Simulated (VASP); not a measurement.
# MgAg2S2 (P-3m1) in VASP: further runs, part 2 of 2

VASP 6.6.1. The steps go on from the part before.

## (3) Relaxation of cell and atoms, PBE

This run uses another cell than the first one, of 16.89 Å³/atom.

Input file INCAR:

```
  PREC = Accurate
  ENCUT = 600
  EDIFF = 1E-7
  ISMEAR = -1
  SIGMA = 0.05
  LREAL = F
  LASPH = T
  NELM = 100
  ALGO = Normal
  ISIF = 3
  LWAVE = F
  LCHARG = F
  GGA = PE
  IBRION = 2
  NSW = 70
  EDIFFG = -0.02
```

Input file KPOINTS:

```
regular mesh
0
Gamma
  7 7 4
```

Input file POSCAR:

```
MgAg2S2
1.0
    3.8909015000      0.0000000000      0.0000000000
   -1.9454507500      3.3696195400      0.0000000000
    0.0000000000      0.0000000000      6.4417133800
Ag S Mg
2 2 1
Direct
    0.6666666700      0.3333333300      0.6235100000
    0.3333333300      0.6666666700      0.3764900000
    0.6666666700      0.3333333300      0.2537000000
    0.3333333300      0.6666666700      0.7463000000
    0.0000000000      0.0000000000      0.0000000000
```

Potentials or basis: VASP PAW PBE potentials, release 64 (Ag, S, Mg).

On the command line:

```bash
> cat potpaw_PBE.64/Ag/POTCAR potpaw_PBE.64/S/POTCAR potpaw_PBE.64/Mg/POTCAR > POTCAR
> mpirun -np 1 vasp_std > vasp.out
```

OUTCAR:

```text
PREC = Accurate
   ENCUT = 600
   EDIFF = 1E-7
   ISMEAR = -1
   LREAL = F
   LASPH = T
   NELM = 100
   ISIF = 3
   GGA = PE
   IBRION = 2
   NSW = 70
   EDIFFG = -0.02

 ion  position               nearest neighbor table
   1  0.667  0.333  0.624-   4 2.38   4 2.38   4 2.38   3 2.38   2 2.75   2 2.75   2 2.75   5 3.31
                             5 3.31   5 3.31
   2  0.333  0.667  0.376-   3 2.38   3 2.38   3 2.38   4 2.38   1 2.75   1 2.75   1 2.75   5 3.31
                             5 3.31   5 3.31
   3  0.667  0.333  0.254-   2 2.38   2 2.38   2 2.38   1 2.38   5 2.78   5 2.78   5 2.78
   4  0.333  0.667  0.746-   1 2.38   1 2.38   1 2.38   2 2.38   5 2.78   5 2.78   5 2.78
   5  0.000  0.000  0.000-   3 2.78   4 2.78   4 2.78   3 2.78   3 2.78   4 2.78   1 3.31   2 3.31
                             2 3.31   1 3.31   2 3.31   1 3.31

  LATTYP: Found a hexagonal cell.
 ALAT       =     3.8909015000
 C/A-ratio  =     1.6555837715

  Lattice vectors:

 A1 = (   3.8909015000,   0.0000000000,   0.0000000000)
 A2 = (  -1.9454507500,   3.3696195400,   0.0000000000)
 A3 = (   0.0000000000,   0.0000000000,   6.4417133800)

Analysis of symmetry for initial positions (statically):
=====================================================================
 Subroutine PRICEL returns:
 Original cell was already a primitive cell.

 Routine SETGRP: Setting up the symmetry group for a
 hexagonal supercell.

 Subroutine GETGRP returns: Found 12 space group operations
 (whereof 12 operations were pure point group operations)
 out of a pool of 24 trial point group operations.

The static configuration has the point symmetry D_3d.

Analysis of symmetry for dynamics (positions and initial velocities):
=====================================================================
 Subroutine PRICEL returns:
 Original cell was already a primitive cell.

 Routine SETGRP: Setting up the symmetry group for a
 hexagonal supercell.

 Subroutine GETGRP returns: Found 12 space group operations
 (whereof 12 operations were pure point group operations)
[... 122 lines left out ...]
   EFERMI =   0.00;   METHOD = LEGACY
   ISMEAR =    -1;   SIGMA  =   0.05  broadening in eV -4-tet -1-fermi 0-gaus
   EFERMI_NEDOS =   21; number of points for ismear=-14 and -15
   IALGO  =     38    algorithm
   IMIX   =      4    mixing-type and parameters
     AMIX     =   0.40;   BMIX     =  1.00
     AMIX_MAG =   1.60;   BMIX_MAG =  1.00
  volume/ion in A,a.u.               =      16.89       113.99
  Fermi-wavevector in a.u.,A,eV,Ry     =   1.232059  2.328254 20.653226  1.517969
  Thomas-Fermi vector in A             =   2.366844
   LORBIT       =      0    0 simple, 1 ext, 2 COOP (PROOUT), +10 PAW based schemes
   GGA     = PE    functional components
   LHFCALC =     F    Hartree Fock is set to
   AEXX    =    0.0000 exact exchange contribution
   IVDW    =     0    specifies the selected vdW correction
   LEPSILON=     F    determine dielectric tensor
   LRPA    =     F    only Hartree local field effects (RPA)
 conjugate gradient relaxation of ions
 non-spin polarized calculation
  energy-cutoff  :      600.00
  volume of cell :       84.46
 maximum number of plane-waves:      2846
 NGX is ok and might be reduce to    32
   NGX = 15   NGY = 15   NGZ = 25

--------------------------------------- Ionic step        1  -------------------------------------------

 number of electron      36.0000001 magnetization

 Free energy of the ion-electron system (eV)
  ---------------------------------------------------
  ext. energy  EPLUGINS =         0.00000000
  ---------------------------------------------------
  free energy    TOTEN  =       -15.90199962 eV

  energy without entropy =      -15.90064725  energy(sigma->0) =      -15.90132344

------------------------ aborting loop because EDIFF is reached ----------------------------------------

  FORCE on cell =-STRESS in cart. coord.  units (eV):
  Direction    XX          YY          ZZ          XY          YZ          ZX
  --------------------------------------------------------------------------------------
  -------------------------------------------------------------------------------------
  Total       10.9536061     10.9536061     11.5585689     -0.0000000     -0.0000000     -0.0000000
  in kB      207.7950506    207.7950502    219.2714786     -0.0000000     -0.0000000     -0.0000000
  external PRESSURE =     211.6205265 kB  Pullay stress =       0.0000000 kB
[... 1317 lines left out ...]
     21       9.0440      0.00000
     22       9.5332      0.00000

 [... further k-points ...]

[... ionic steps 4 to 14 ...]

--------------------------------------- Ionic step       15  -------------------------------------------

 number of electron      36.0000007 magnetization

------------------------ aborting loop because EDIFF is reached ----------------------------------------
[... 73 lines left out ...]
--------------------------------------- Ionic step       17  -------------------------------------------

 number of electron      36.0000007 magnetization

 Free energy of the ion-electron system (eV)
  ---------------------------------------------------
  ext. energy  EPLUGINS =         0.00000000
  ---------------------------------------------------
  free energy    TOTEN  =       -17.72922990 eV

  energy without entropy =      -17.72805308  energy(sigma->0) =      -17.72864149

 E-fermi :   5.1466     XC(G=0): -10.2700

 val. band max:        4.9980557544   @ k =   0.1429   0.0000   0.0000
 cond. band min:       5.1755024058   @ k =   0.0000   0.0000   0.0000
 fundamental gap:      0.1774466514
 Fermi energy:         5.1466074631
[... 632 lines left out ...]
  FREE ENERGIE OF THE ION-ELECTRON SYSTEM (eV)
  ---------------------------------------------------
  free  energy   TOTEN  =       -17.7292298964 eV

  energy  without entropy=      -17.7280530815  energy(sigma->0) =      -17.72864149

 reached required accuracy - stopping structural energy minimisation
```

Run time: 12 min. Hardware: 1 thread of Intel Xeon Platinum 8259CL at 2.50GHz (Skylake/Cascade Lake), shared host; peak memory 0.28 GiB.

What came out:

| Property | Result |
| --- | --- |
| Free energy | -17.7292 eV |
| Relaxed volume | 19.09 Å³/atom |
| Relaxed cell | a = 4.004 Å, b = 4.004 Å, c = 6.875 Å, α = 90.00°, β = 90.00°, γ = 120.00° |
| Space group after relaxing (to 0.1 Å) | P-3m1 (No. 164) |
| Energy gained by relaxing | 365.4 meV/atom |
| Ionic steps | 17 |
| Pressure after relaxing | 0.0 GPa |
| Band gap on the k mesh | 0.18 eV (least direct gap 0.39 eV) |

The path:
```csv
step,energy change (eV),largest force (eV/Å),pressure (GPa),volume (Å³)
1,0.0000,4.1792,21.16,84.46
2,-1.1743,0.3954,-7.57,114.77
3,-1.4721,1.1185,-2.36,102.75
4,-1.4719,1.1518,-2.11,102.36
5,-1.6211,0.9368,-1.26,99.63
6,-1.7699,0.2186,2.98,91.75
7,-1.7824,0.3015,1.67,93.63
8,-1.7829,0.2569,1.89,93.30
9,-1.8091,0.1572,-0.60,96.13
10,-1.8102,0.1687,-0.21,95.64
11,-1.8184,0.1263,-0.11,95.51
12,-1.8260,0.0523,0.08,95.27
13,-1.8267,0.0509,0.17,95.17
14,-1.8267,0.0509,0.16,95.18
15,-1.8270,0.0258,-0.18,95.69
16,-1.8271,0.0325,-0.09,95.56
17,-1.8272,0.0007,0.02,95.44
```

Final structure:
```xyz
5
Lattice="4.0037 0.0000 0.0000 -2.0018 3.4673 0.0000 0.0000 0.0000 6.8754" Properties=species:S:1:pos:R:3 pbc="T T T"
Ag    2.0018    1.1558    4.2447
Ag    0.0000    2.3115    2.6307
S     2.0018    1.1558    1.3731
S     0.0000    2.3115    5.5023
Mg    0.0000    0.0000    6.8754
```

Levels at points of the mesh, in eV from the valence-band top:
```
           k point  band 16  band 17  band 18  band 19  band 20  band 21
(0.00, 0.00, 0.00)    -0.45    -0.21    -0.21     0.18     3.20     4.57
(0.00, 0.00, 0.50)    -0.54    -0.18    -0.18     2.28     2.60     3.65
```

Caveat: semilocal functionals underestimate gaps, and a narrow one can read as zero.
